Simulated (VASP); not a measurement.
# Li3Al (I4/mmm) in VASP: single point with r2SCAN

Aim: the single point of Li3Al with r2SCAN.

Everything below comes from runs of VASP 6.6.1. Logs are shortened: lines on timing, memory, paths and dates and some standing lists are left out, and cuts for length are marked.

## (1) The cell of the first run

The structure is tetragonal, space group I4/mmm (No. 139). Conventional cell: a = 4.020 Å, b = 4.020 Å, c = 8.461 Å, α = 90.00°, β = 90.00°, γ = 90.00°. Li (site symmetry -4m2) has 8 Li at 2.84 to 2.92 Å and 4 Al at 2.92 Å within 3.7 Å. Li (site symmetry 4/mmm) has 4 Al at 2.84 Å and 8 Li at 2.92 Å within 3.7 Å. Within 3.7 Å of Al (site symmetry 4/mmm) lie 12 Li at 2.84 to 2.92 Å.

## (2) Single point, r2SCAN

File POSCAR:

```
Li3Al
1.0
   -2.0098669960      2.0098669960      4.2306343148
    2.0098669960     -2.0098669960      4.2306343148
    2.0098669960      2.0098669960     -4.2306343148
Li Al
3 1
Direct
    0.7500000000      0.2500000000      0.5000000000
    0.2500000000      0.7500000000      0.5000000000
    0.5000000000      0.5000000000      0.0000000000
    0.0000000000      0.0000000000      0.0000000000
```

File INCAR.step1:

```
PREC = Accurate
ENCUT = 520
ISMEAR = 0
SIGMA = 0.1
LREAL = False
LASPH = True
NELM = 80
NBANDS = 14
GGA = PE
ALGO = Normal
EDIFF = 1E-4
LWAVE = True
LCHARG = False
```

File INCAR.step2:

```
PREC = Accurate
ENCUT = 520
EDIFF = 1E-6
ISMEAR = 0
SIGMA = 0.1
LREAL = False
LASPH = True
NELM = 80
ALGO = Normal
ISIF = 2
LWAVE = False
LCHARG = False
METAGGA = R2SCAN
LMIXTAU = True
NBANDS = 14
ISTART = 1
```

File KPOINTS:

```
Automatic mesh
0
Gamma
  16 16 16
```

Potentials or basis: VASP PAW PBE potentials, release 64 (Li_sv, Al).

Run with:

```console
$ cat potpaw_PBE.64/Li_sv/POTCAR potpaw_PBE.64/Al/POTCAR > POTCAR
$ cp INCAR.step1 INCAR
$ mpirun -np 1 vasp_std > vasp.out
$ cp INCAR.step2 INCAR
$ mpirun -np 1 vasp_std > vasp.out
```

OUTCAR:

```text
PREC = Accurate
   ENCUT = 520
   EDIFF = 1E-6
   ISMEAR = 0
   LREAL = False
   LASPH = True
   NELM = 80
   ISIF = 2
   METAGGA = R2SCAN
   ISTART = 1

 ion  position               nearest neighbor table
   1  0.750  0.250  0.500-   4 2.92   4 2.92   4 2.92   4 2.92
   2  0.250  0.750  0.500-   4 2.92   4 2.92   4 2.92   4 2.92
   3  0.500  0.500  0.000-   4 2.84   4 2.84   4 2.84   4 2.84
   4  0.000  0.000  0.000-   3 2.84   3 2.84   3 2.84   3 2.84   2 2.92   1 2.92   2 2.92   1 2.92
                             1 2.92   1 2.92   2 2.92   2 2.92

  LATTYP: Found a body centered tetragonal cell.
 ALAT       =     4.0197339920
 C/A-ratio  =     2.1049324772

  Lattice vectors:

 A1 = (  -2.0098669960,   2.0098669960,   4.2306343148)
 A2 = (   2.0098669960,  -2.0098669960,   4.2306343148)
 A3 = (   2.0098669960,   2.0098669960,  -4.2306343148)

Analysis of symmetry for initial positions (statically):
=====================================================================
 Subroutine PRICEL returns:
 Original cell was already a primitive cell.

 Routine SETGRP: Setting up the symmetry group for a
 body centered tetragonal supercell.

 Subroutine GETGRP returns: Found 16 space group operations
 (whereof 16 operations were pure point group operations)
 out of a pool of 16 trial point group operations.

The static configuration has the point symmetry D_4h.

Analysis of symmetry for dynamics (positions and initial velocities):
=====================================================================
 Subroutine PRICEL returns:
 Original cell was already a primitive cell.

 Routine SETGRP: Setting up the symmetry group for a
 body centered tetragonal supercell.

 Subroutine GETGRP returns: Found 16 space group operations
 (whereof 16 operations were pure point group operations)
 out of a pool of 16 trial point group operations.

The dynamic configuration has the point symmetry D_4h.

 Subroutine INISYM returns: Found 16 space group operations
 (whereof 16 operations are pure point group operations),
 and found     1 'primitive' translations

----------------------------------------------------------------------------------------

                                     Primitive cell

  volume of cell :      68.3597

  direct lattice vectors                    reciprocal lattice vectors
    -2.009866996  2.009866996  4.230634315     0.000000000  0.248772680  0.118185587
     2.009866996 -2.009866996  4.230634315     0.248772680  0.000000000  0.118185587
     2.009866996  2.009866996 -4.230634315     0.248772680  0.248772680  0.000000000

  length of vectors
     5.096802663  5.096802663  5.096802663     0.275419098  0.275419098  0.351817699

  position of ions in fractional coordinates (direct lattice)
     0.750000000  0.250000000  0.500000000
     0.250000000  0.750000000  0.500000000
     0.500000000  0.500000000  0.000000000
     0.000000000  0.000000000  0.000000000

  ion indices of the primitive-cell ions
   primitive index   ion index
                 1           1
                 2           2
                 3           3
                 4           4

----------------------------------------------------------------------------------------

 KPOINTS: Automatic mesh

Automatic generation of k-mesh.
 Grid dimensions read from file:
 generate k-points for:   16   16   16

 Generating k-lattice:

  Cartesian coordinates                     Fractional coordinates (reciprocal lattice)
     0.000000000  0.015548293  0.007386599     0.062500000  0.000000000  0.000000000
     0.015548293  0.000000000  0.007386599     0.000000000  0.062500000  0.000000000
     0.015548293  0.015548293  0.000000000     0.000000000  0.000000000  0.062500000

  Length of vectors
     0.017213694  0.017213694  0.021988606

  Shift w.r.t. Gamma in fractional coordinates (k-lattice)
     0.000000000  0.000000000  0.000000000

 Subroutine IBZKPT returns following result:
 ===========================================

 Found    349 irreducible k-points:

 Following reciprocal coordinates:
            Coordinates               Weight
  0.000000  0.000000  0.000000      1.000000
  0.062500  0.000000 -0.000000      8.000000
  0.125000  0.000000 -0.000000      8.000000
  0.187500  0.000000  0.000000      8.000000
  0.250000  0.000000 -0.000000      8.000000
  0.312500  0.000000 -0.000000      8.000000
[... 16 lines left out ...]
 -0.125000  0.062500  0.000000     16.000000
 -0.062500  0.062500  0.000000      4.000000
 [... further k-points ...]
   k-points           NKPTS =    349   k-points in BZ     NKDIM =    349   number of bands    NBANDS=     14
   number of dos      NEDOS =    301   number of ions     NIONS =      4
   total plane-waves  NPLWV =  64000
   dimension x,y,z NGX =    40 NGY =   40 NGZ =   40
   dimension x,y,z NGXF=    80 NGYF=   80 NGZF=   80
   ions per type =               3   1
   NGX,Y,Z   is equivalent  to a cutoff of  13.05, 13.05, 13.05 a.u.
   NGXF,Y,Z  is equivalent  to a cutoff of  26.09, 26.09, 26.09 a.u.
 SYSTEM =  unknown system
   PREC   = accura    normal or accurate (medium, high low for compatibility)
   ISTART =      1    job   : 0-new  1-cont  2-samecut
   ICHARG =      0    charge: 1-file 2-atom 10-const
   ISPIN  =      1    spin polarized calculation?
   LNONCOLLINEAR =      F non collinear calculations
   LSORBIT =      F    spin-orbit coupling
   LASPH  =      T    aspherical Exc in radial PAW
   ENCUT  =  520.0 eV  38.22 Ry    6.18 a.u.   9.48  9.48  9.48*2*pi/ulx,y,z
   NELM   =     80;   NELMIN=  2; NELMDL=  0     # of ELM steps
   EDIFF  = 0.1E-05   stopping-criterion for ELM
   LREAL  =      F    real-space projection
   EDIFFG = 0.1E-04   stopping-criterion for IOM
   NSW    =      0    number of steps for IOM
   IBRION =     -1    ionic relax: 0-MD 1-quasi-New 2-CG
   NFREE  =      0    steps in history (QN), initial steepest desc. (CG)
   ISIF   =      2    stress and relaxation
   ISYM   =      2    0-nonsym 1-usesym 2-fastsym
   POTIM  = 0.5000    time-step for ionic-motion
   TEBEG  =    0.0;   TEEND  =   0.0 temperature during run
   PSTRESS=    0.0 pullay stress
   NELECT =      12.0000    total number of electrons
   NUPDOWN=      -1.0000    fix difference up-down
   EMIN   =  10.00;   EMAX   =-10.00  energy-range for DOS
   EFERMI =   0.00;   METHOD = LEGACY
   ISMEAR =     0;   SIGMA  =   0.10  broadening in eV -4-tet -1-fermi 0-gaus
   EFERMI_NEDOS =   21; number of points for ismear=-14 and -15
   IALGO  =     38    algorithm
   IMIX   =      4    mixing-type and parameters
     AMIX     =   0.40;   BMIX     =  1.00
     AMIX_MAG =   1.60;   BMIX_MAG =  1.00
  volume/ion in A,a.u.               =      17.09       115.33
  Fermi-wavevector in a.u.,A,eV,Ry     =   0.916646  1.732211 11.432170  0.840241
  Thomas-Fermi vector in A             =   2.041526
   LORBIT       =      0    0 simple, 1 ext, 2 COOP (PROOUT), +10 PAW based schemes
   METAGGA = R2SCAN    functional components
   LHFCALC =     F    Hartree Fock is set to
   AEXX    =    0.0000 exact exchange contribution
   IVDW    =     0    specifies the selected vdW correction
   LEPSILON=     F    determine dielectric tensor
   LRPA    =     F    only Hartree local field effects (RPA)
 non-spin polarized calculation
 Gauss-broadening in eV      SIGMA  =   0.10
  energy-cutoff  :      520.00
  volume of cell :       68.36
 maximum number of plane-waves:      1879
 NGX is ok and might be reduce to    40
   NGX = 19   NGY = 19   NGZ = 19

 number of electron      11.9999998 magnetization

 Free energy of the ion-electron system (eV)
  ---------------------------------------------------
  ext. energy  EPLUGINS =         0.00000000
  ---------------------------------------------------
  free energy    TOTEN  =       -14.19725944 eV

  energy without entropy =      -14.19088386  energy(sigma->0) =      -14.19407165

 E-fermi :   2.3834     XC(G=0):  -8.6753

 val. band max:        2.3825511732   @ k =   0.4375   0.2500  -0.0000
 cond. band min:       2.3847112064   @ k =   0.1250   0.0000  -0.0000
 fundamental gap:      0.0021600332
 Fermi energy:         2.3834016953

 k-point     1 :       0.0000    0.0000    0.0000
  band No.  band energies     occupation
      1     -45.2682      2.00000
      2     -45.0639      2.00000
      3     -45.0361      2.00000
      4      -4.1414      2.00000
      5       2.5025      0.09219
      6       4.8218      0.00000
      7       4.8219      0.00000
      8       5.7574      0.00000
      9       6.3655      0.00000
     10       6.3661      0.00000
     11       6.4907      0.00000
     12       7.1934      0.00000
     13       9.5960      0.00000
     14      12.7360      0.00000

 k-point     2 :       0.0625    0.0000   -0.0000
  band No.  band energies     occupation
      1     -45.2681      2.00000
      2     -45.0636      2.00000
      3     -45.0363      2.00000
      4      -4.1072      2.00000
      5       2.4728      0.20593
      6       4.3841      0.00000
      7       4.8187      0.00000
      8       5.8139      0.00000
      9       5.9395      0.00000
     10       6.4566      0.00000
     11       6.8584      0.00000
     12       7.7245      0.00000
     13       9.7027      0.00000
     14      11.8436      0.00000
[... 343 lines left out ...]
      1     -45.2679      2.00000
      2     -45.0626      2.00000
      3     -45.0373      2.00000
      4      -3.9924      2.00000
      5       2.5729      0.00737
      6       3.6255      0.00000
      7       4.5999      0.00000
      8       5.0836      0.00000
      9       5.9883      0.00000
     10       6.4211      0.00000
     11       7.7654      0.00000
     12       8.8107      0.00000
     13       9.9096      0.00000
     14      10.7405      0.00000

 k-point    24 :      -0.0625    0.0625    0.0000
  band No.  band energies     occupation
      1     -45.2681      2.00000
      2     -45.0633      2.00000
      3     -45.0366      2.00000
      4      -4.0837      2.00000
      5       2.5577      0.01373
      6       4.2848      0.00000
      7       4.6330      0.00000
      8       5.6173      0.00000
      9       5.8481      0.00000
     10       6.3335      0.00000
     11       7.1659      0.00000
     12       8.1084      0.00000
     13       9.7310      0.00000
     14      11.4152      0.00000

 [... further k-points ...]

------------------------ aborting loop because EDIFF is reached ----------------------------------------

  FORCE on cell =-STRESS in cart. coord.  units (eV):
  Direction    XX          YY          ZZ          XY          YZ          ZX
  --------------------------------------------------------------------------------------
  -------------------------------------------------------------------------------------
  Total       -0.2133522     -0.2133522     -0.2289925      0.0000000      0.0000000      0.0000000
  in kB       -5.0004327     -5.0004327     -5.3670013      0.0000000      0.0000000      0.0000000
  external PRESSURE =      -5.1226222 kB  Pullay stress =       0.0000000 kB

 VOLUME and BASIS-vectors are now :
 -----------------------------------------------------------------------------
  energy-cutoff  :      520.00
  volume of cell :       68.36
      direct lattice vectors                 reciprocal lattice vectors
    -2.009866996  2.009866996  4.230634315     0.000000000  0.248772680  0.118185587
     2.009866996 -2.009866996  4.230634315     0.248772680  0.000000000  0.118185587
     2.009866996  2.009866996 -4.230634315     0.248772680  0.248772680  0.000000000

 POSITION                                       TOTAL-FORCE (eV/Angst)
 -----------------------------------------------------------------------------------
     -0.00000      2.00987      2.11532        -0.000000     -0.000000     -0.000000
      2.00987     -0.00000      2.11532         0.000000      0.000000      0.000000
      0.00000      0.00000      4.23063        -0.000000     -0.000000      0.000000
      0.00000      0.00000      0.00000        -0.000000     -0.000000      0.000000
 -----------------------------------------------------------------------------------
    total drift:                               -0.000000     -0.000000      0.000000

  FREE ENERGIE OF THE ION-ELECTRON SYSTEM (eV)
  ---------------------------------------------------
  free  energy   TOTEN  =       -14.1972594439 eV

  energy  without entropy=      -14.1908838585  energy(sigma->0) =      -14.19407165
```

Run time: 55 min. Hardware: 1 thread of AMD EPYC 7R43 (Zen 3), shared host; peak memory 0.41 GiB.

What came out:

| Quantity | Value |
| --- | --- |
| Free energy | -14.1973 eV |
| Band gap on the k mesh | zero (bands 6 and 7 overlap by 3.74 eV) |

Caveat: the cutoff is under 1.25 times the usual one of these potentials, so pressure, stress and relaxed cells hold a basis-set (Pulay) error; the PAW data sets were made with another functional, which shifts forces and pressure a little.
